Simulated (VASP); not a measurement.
# NbRu (Pm-3m) in VASP: single point with PBEsol

Aim: the single point of NbRu with PBEsol.

All numbers are computed with VASP 6.6.1; they aren't measurements. Logs are shortened: lines on timing, memory, paths and dates and some standing lists are left out, and cuts for length are marked.

**1. The cell of the first run**

It takes space group Pm-3m (No. 221, cubic). The conventional cell has a = 3.141 Å, b = 3.141 Å, c = 3.141 Å, α = 90.00°, β = 90.00°, γ = 90.00°. Nb (site symmetry m-3m) has 8 Ru at 2.72 Å and 6 Nb at 3.14 Å within 3.6 Å. Ru (site symmetry m-3m) has 8 Nb at 2.72 Å and 6 Ru at 3.14 Å within 3.6 Å.

**2. Single point, PBEsol**

INCAR reads:

```
SYSTEM = NbRu
  ALGO = Normal
  EDIFF = 1E-6
  ENCUT = 500
  GGA = PS
  GGA_COMPAT = .FALSE.
  ISIF = 2
  ISMEAR = -1
  LASPH = .TRUE.
  LCHARG = .FALSE.
  LREAL = .FALSE.
  LWAVE = .FALSE.
  NBANDS = 20
  NELM = 120
  PREC = Accurate
  SIGMA = 0.1
```

KPOINTS reads:

```
k-points
0
G
  10 10 10
  0 0 0
```

POSCAR reads:

```
NbRu
1.0
    3.1406438720      0.0000000000      0.0000000000
    0.0000000000      3.1406438720      0.0000000000
    0.0000000000      0.0000000000      3.1406438720
Nb Ru
1 1
Direct
    0.0000000000      0.0000000000      0.0000000000
    0.5000000000      0.5000000000      0.5000000000
```

Potentials or basis: VASP PAW PBE potentials, release 64 (Nb_sv, Ru_pv).

Launch:

```console
cat potpaw_PBE.64/Nb_sv/POTCAR potpaw_PBE.64/Ru_pv/POTCAR > POTCAR
mpirun -np 1 vasp_std > vasp.out
```

OUTCAR:

```text
SYSTEM = NbRu
   EDIFF = 1E-6
   ENCUT = 500
   GGA = PS
   ISIF = 2
   ISMEAR = -1
   LASPH = .TRUE.
   LREAL = .FALSE.
   NELM = 120
   PREC = Accurate

 ion  position               nearest neighbor table
   1  0.000  0.000  0.000-   2 2.72   2 2.72   2 2.72   2 2.72   2 2.72   2 2.72   2 2.72   2 2.72

   2  0.500  0.500  0.500-   1 2.72   1 2.72   1 2.72   1 2.72   1 2.72   1 2.72   1 2.72   1 2.72

  LATTYP: Found a simple cubic cell.
 ALAT       =     3.1406438720

  Lattice vectors:

 A1 = (   3.1406438720,   0.0000000000,   0.0000000000)
 A2 = (   0.0000000000,   3.1406438720,   0.0000000000)
 A3 = (   0.0000000000,   0.0000000000,   3.1406438720)

Analysis of symmetry for initial positions (statically):
=====================================================================
 Subroutine PRICEL returns:
 Original cell was already a primitive cell.

 Routine SETGRP: Setting up the symmetry group for a
 simple cubic supercell.

 Subroutine GETGRP returns: Found 48 space group operations
 (whereof 48 operations were pure point group operations)
 out of a pool of 48 trial point group operations.

The static configuration has the point symmetry O_h .

Analysis of symmetry for dynamics (positions and initial velocities):
=====================================================================
 Subroutine PRICEL returns:
 Original cell was already a primitive cell.

 Routine SETGRP: Setting up the symmetry group for a
 simple cubic supercell.

 Subroutine GETGRP returns: Found 48 space group operations
 (whereof 48 operations were pure point group operations)
 out of a pool of 48 trial point group operations.

The dynamic configuration has the point symmetry O_h .

 Subroutine INISYM returns: Found 48 space group operations
 (whereof 48 operations are pure point group operations),
 and found     1 'primitive' translations

----------------------------------------------------------------------------------------

                                     Primitive cell

  volume of cell :      30.9782

  direct lattice vectors                    reciprocal lattice vectors
     3.140643872  0.000000000  0.000000000     0.318406047  0.000000000  0.000000000
     0.000000000  3.140643872  0.000000000     0.000000000  0.318406047  0.000000000
     0.000000000  0.000000000  3.140643872     0.000000000  0.000000000  0.318406047

  length of vectors
     3.140643872  3.140643872  3.140643872     0.318406047  0.318406047  0.318406047

  position of ions in fractional coordinates (direct lattice)
     0.000000000  0.000000000  0.000000000
     0.500000000  0.500000000  0.500000000

  ion indices of the primitive-cell ions
   primitive index   ion index
                 1           1
                 2           2

----------------------------------------------------------------------------------------

 KPOINTS: k-points

Automatic generation of k-mesh.
 Grid dimensions read from file:
 generate k-points for:   10   10   10

 Generating k-lattice:

  Cartesian coordinates                     Fractional coordinates (reciprocal lattice)
     0.031840605  0.000000000  0.000000000     0.100000000  0.000000000  0.000000000
     0.000000000  0.031840605  0.000000000     0.000000000  0.100000000  0.000000000
     0.000000000  0.000000000  0.031840605     0.000000000  0.000000000  0.100000000

  Length of vectors
     0.031840605  0.031840605  0.031840605

  Shift w.r.t. Gamma in fractional coordinates (k-lattice)
     0.000000000  0.000000000  0.000000000

 Subroutine IBZKPT returns following result:
 ===========================================

 Found     56 irreducible k-points:

 Following reciprocal coordinates:
            Coordinates               Weight
  0.000000  0.000000  0.000000      1.000000
  0.100000  0.000000  0.000000      6.000000
  0.200000  0.000000  0.000000      6.000000
  0.300000  0.000000  0.000000      6.000000
  0.400000  0.000000  0.000000      6.000000
  0.500000  0.000000  0.000000      3.000000
[... 16 lines left out ...]
  0.200000  0.100000  0.100000     24.000000
  0.300000  0.100000  0.100000     24.000000
 [... further k-points ...]
   k-points           NKPTS =     56   k-points in BZ     NKDIM =     56   number of bands    NBANDS=     20
   number of dos      NEDOS =    301   number of ions     NIONS =      2
   total plane-waves  NPLWV =  13824
   dimension x,y,z NGX =    24 NGY =   24 NGZ =   24
   dimension x,y,z NGXF=    48 NGYF=   48 NGZF=   48
   ions per type =               1   1
   NGX,Y,Z   is equivalent  to a cutoff of  12.70, 12.70, 12.70 a.u.
   NGXF,Y,Z  is equivalent  to a cutoff of  25.41, 25.41, 25.41 a.u.
 SYSTEM =  NbRu
   PREC   = accura    normal or accurate (medium, high low for compatibility)
   ISTART =      0    job   : 0-new  1-cont  2-samecut
   ICHARG =      2    charge: 1-file 2-atom 10-const
   ISPIN  =      1    spin polarized calculation?
   LNONCOLLINEAR =      F non collinear calculations
   LSORBIT =      F    spin-orbit coupling
   LASPH  =      T    aspherical Exc in radial PAW
   ENCUT  =  500.0 eV  36.75 Ry    6.06 a.u.   5.73  5.73  5.73*2*pi/ulx,y,z
   NELM   =    120;   NELMIN=  2; NELMDL= -5     # of ELM steps
   EDIFF  = 0.1E-05   stopping-criterion for ELM
   LREAL  =      F    real-space projection
   EDIFFG = 0.1E-04   stopping-criterion for IOM
   NSW    =      0    number of steps for IOM
   IBRION =     -1    ionic relax: 0-MD 1-quasi-New 2-CG
   NFREE  =      0    steps in history (QN), initial steepest desc. (CG)
   ISIF   =      2    stress and relaxation
   ISYM   =      2    0-nonsym 1-usesym 2-fastsym
   POTIM  = 0.5000    time-step for ionic-motion
   TEBEG  =    0.0;   TEEND  =   0.0 temperature during run
   PSTRESS=    0.0 pullay stress
   NELECT =      27.0000    total number of electrons
   NUPDOWN=      -1.0000    fix difference up-down
   EMIN   =  10.00;   EMAX   =-10.00  energy-range for DOS
   EFERMI =   0.00;   METHOD = LEGACY
   ISMEAR =    -1;   SIGMA  =   0.10  broadening in eV -4-tet -1-fermi 0-gaus
   EFERMI_NEDOS =   21; number of points for ismear=-14 and -15
   IALGO  =     38    algorithm
   IMIX   =      4    mixing-type and parameters
     AMIX     =   0.40;   BMIX     =  1.00
     AMIX_MAG =   1.60;   BMIX_MAG =  1.00
  volume/ion in A,a.u.               =      15.49       104.53
  Fermi-wavevector in a.u.,A,eV,Ry     =   1.563786  2.955128 33.272061  2.445427
  Thomas-Fermi vector in A             =   2.666506
   LORBIT       =      0    0 simple, 1 ext, 2 COOP (PROOUT), +10 PAW based schemes
   GGA     = PS    functional components
   LHFCALC =     F    Hartree Fock is set to
   AEXX    =    0.0000 exact exchange contribution
   IVDW    =     0    specifies the selected vdW correction
   LEPSILON=     F    determine dielectric tensor
   LRPA    =     F    only Hartree local field effects (RPA)
 non-spin polarized calculation
  energy-cutoff  :      500.00
  volume of cell :       30.98
 maximum number of plane-waves:       840
 NGX is ok and might be reduce to    24
   NGX = 11   NGY = 11   NGZ = 11

 number of electron      26.9999994 magnetization

 Free energy of the ion-electron system (eV)
  ---------------------------------------------------
  ext. energy  EPLUGINS =         0.00000000
  ---------------------------------------------------
  free energy    TOTEN  =       -21.47156861 eV

  energy without entropy =      -21.37459797  energy(sigma->0) =      -21.42308329

 E-fermi :  12.8443     XC(G=0): -13.4643

 val. band max:       12.8424599909   @ k =   0.4000   0.2000   0.0000
 cond. band min:      12.8509362509   @ k =   0.5000   0.3000   0.1000
 fundamental gap:      0.0084762600
 Fermi energy:        12.8442757048

 k-point     1 :       0.0000    0.0000    0.0000
  band No.  band energies     occupation
      1     -42.5914      2.00000
      2     -30.2260      2.00000
      3     -30.2260      2.00000
      4     -30.2260      2.00000
      5     -18.4697      2.00000
      6     -18.4697      2.00000
[... 12 lines left out ...]
     19      21.4107      0.00000
     20      21.4107      0.00000

 k-point     2 :       0.1000    0.0000    0.0000
  band No.  band energies     occupation
      1     -42.5886      2.00000
      2     -30.2355      2.00000
      3     -30.2243      2.00000
      4     -30.2243      2.00000
      5     -18.5147      2.00000
      6     -18.4693      2.00000
[... 12 lines left out ...]
     19      20.7827      0.00000
     20      22.2350      0.00000

 k-point     3 :       0.2000    0.0000    0.0000
  band No.  band energies     occupation
      1     -42.5811      2.00000
      2     -30.2601      2.00000
      3     -30.2199      2.00000
      4     -30.2199      2.00000
      5     -18.6312      2.00000
      6     -18.4681      2.00000
[... 12 lines left out ...]
     19      19.3936      0.00000
     20      24.0284      0.00000

 k-point     4 :       0.3000    0.0000    0.0000
  band No.  band energies     occupation
      1     -42.5718      2.00000
      2     -30.2903      2.00000
      3     -30.2144      2.00000
      4     -30.2144      2.00000
      5     -18.7723      2.00000
      6     -18.4667      2.00000
[... 12 lines left out ...]
     19      18.0271      0.00000
     20      23.1615      0.00000

 k-point     5 :       0.4000    0.0000    0.0000
  band No.  band energies     occupation
      1     -42.5643      2.00000
      2     -30.3146      2.00000
      3     -30.2099      2.00000
      4     -30.2099      2.00000
      5     -18.8843      2.00000
      6     -18.4655      2.00000
[... 12 lines left out ...]
     19      17.3143      0.00000
     20      23.1612      0.00000

 k-point     6 :       0.5000    0.0000    0.0000
  band No.  band energies     occupation
      1     -42.5614      2.00000
      2     -30.3239      2.00000
      3     -30.2082      2.00000
      4     -30.2082      2.00000
      5     -18.9266      2.00000
      6     -18.4651      2.00000
[... 12 lines left out ...]
     19      17.2069      0.00000
     20      23.1610      0.00000

 k-point     7 :       0.1000    0.1000    0.0000
  band No.  band energies     occupation
      1     -42.5856      2.00000
      2     -30.2372      2.00000
      3     -30.2310      2.00000
      4     -30.2227      2.00000
      5     -18.5223      2.00000
      6     -18.5042      2.00000
[... 12 lines left out ...]
     19      21.2199      0.00000
     20      21.8929      0.00000
[... 277 lines left out ...]
 k-point    20 :       0.5000    0.4000    0.0000
  band No.  band energies     occupation
      1     -42.5244      2.00000
      2     -30.3418      2.00000
      3     -30.3309      2.00000
      4     -30.1977      2.00000
      5     -18.8247      2.00000
      6     -18.7816      2.00000
[... 12 lines left out ...]
     19      16.6828      0.00000
     20      23.8089      0.00000

 k-point    21 :       0.5000    0.5000    0.0000
  band No.  band energies     occupation
      1     -42.5205      2.00000
      2     -30.3437      2.00000
      3     -30.3437      2.00000
      4     -30.1966      2.00000
      5     -18.8140      2.00000
      6     -18.8140      2.00000
[... 12 lines left out ...]
     19      16.8495      0.00000
     20      23.6818      0.00000

 k-point    22 :       0.1000    0.1000    0.1000
  band No.  band energies     occupation
      1     -42.5826      2.00000
      2     -30.2354      2.00000
      3     -30.2354      2.00000
      4     -30.2274      2.00000
      5     -18.5268      2.00000
      6     -18.5040      2.00000
[... 12 lines left out ...]
     19      22.0312      0.00000
     20      22.0312      0.00000

 k-point    23 :       0.2000    0.1000    0.1000
  band No.  band energies     occupation
      1     -42.5746      2.00000
      2     -30.2602      2.00000
      3     -30.2308      2.00000
      4     -30.2265      2.00000
      5     -18.6257      2.00000
      6     -18.5084      2.00000
[... 12 lines left out ...]
     19      20.5905      0.00000
     20      23.3745      0.00000

 k-point    24 :       0.3000    0.1000    0.1000
  band No.  band energies     occupation
      1     -42.5648      2.00000
      2     -30.2919      2.00000
      3     -30.2250      2.00000
      4     -30.2242      2.00000
      5     -18.7594      2.00000
      6     -18.5023      2.00000
[... 12 lines left out ...]
     19      18.9726      0.00000
     20      23.2545      0.00000

 [... further k-points ...]

------------------------ aborting loop because EDIFF is reached ----------------------------------------

  FORCE on cell =-STRESS in cart. coord.  units (eV):
  Direction    XX          YY          ZZ          XY          YZ          ZX
  --------------------------------------------------------------------------------------
  -------------------------------------------------------------------------------------
  Total       -0.0597532     -0.0597532     -0.0597532      0.0000000      0.0000000     -0.0000000
  in kB       -3.0904061     -3.0904061     -3.0904061      0.0000000      0.0000000     -0.0000000
  external PRESSURE =      -3.0904061 kB  Pullay stress =       0.0000000 kB

 VOLUME and BASIS-vectors are now :
 -----------------------------------------------------------------------------
  energy-cutoff  :      500.00
  volume of cell :       30.98
      direct lattice vectors                 reciprocal lattice vectors
     3.140643872  0.000000000  0.000000000     0.318406047  0.000000000  0.000000000
     0.000000000  3.140643872  0.000000000     0.000000000  0.318406047  0.000000000
     0.000000000  0.000000000  3.140643872     0.000000000  0.000000000  0.318406047

 POSITION                                       TOTAL-FORCE (eV/Angst)
 -----------------------------------------------------------------------------------
      0.00000      0.00000      0.00000         0.000000      0.000000      0.000000
      1.57032      1.57032      1.57032         0.000000      0.000000      0.000000
 -----------------------------------------------------------------------------------
    total drift:                                0.000000      0.000000     -0.000000

  FREE ENERGIE OF THE ION-ELECTRON SYSTEM (eV)
  ---------------------------------------------------
  free  energy   TOTEN  =       -21.4715686118 eV

  energy  without entropy=      -21.3745979729  energy(sigma->0) =      -21.42308329
```

Run time: 37 s. Hardware: 1 thread of Intel Xeon 8259CL, shared host; peak memory 0.16 GiB.

Results:

* Free energy: -21.4716 eV
* Pressure: -0.3 GPa
* Band gap on the k mesh: zero (an odd number of electrons rules out a gap without spin polarisation)

Caveat: the PAW data sets were made with another functional, which shifts forces and pressure a little.
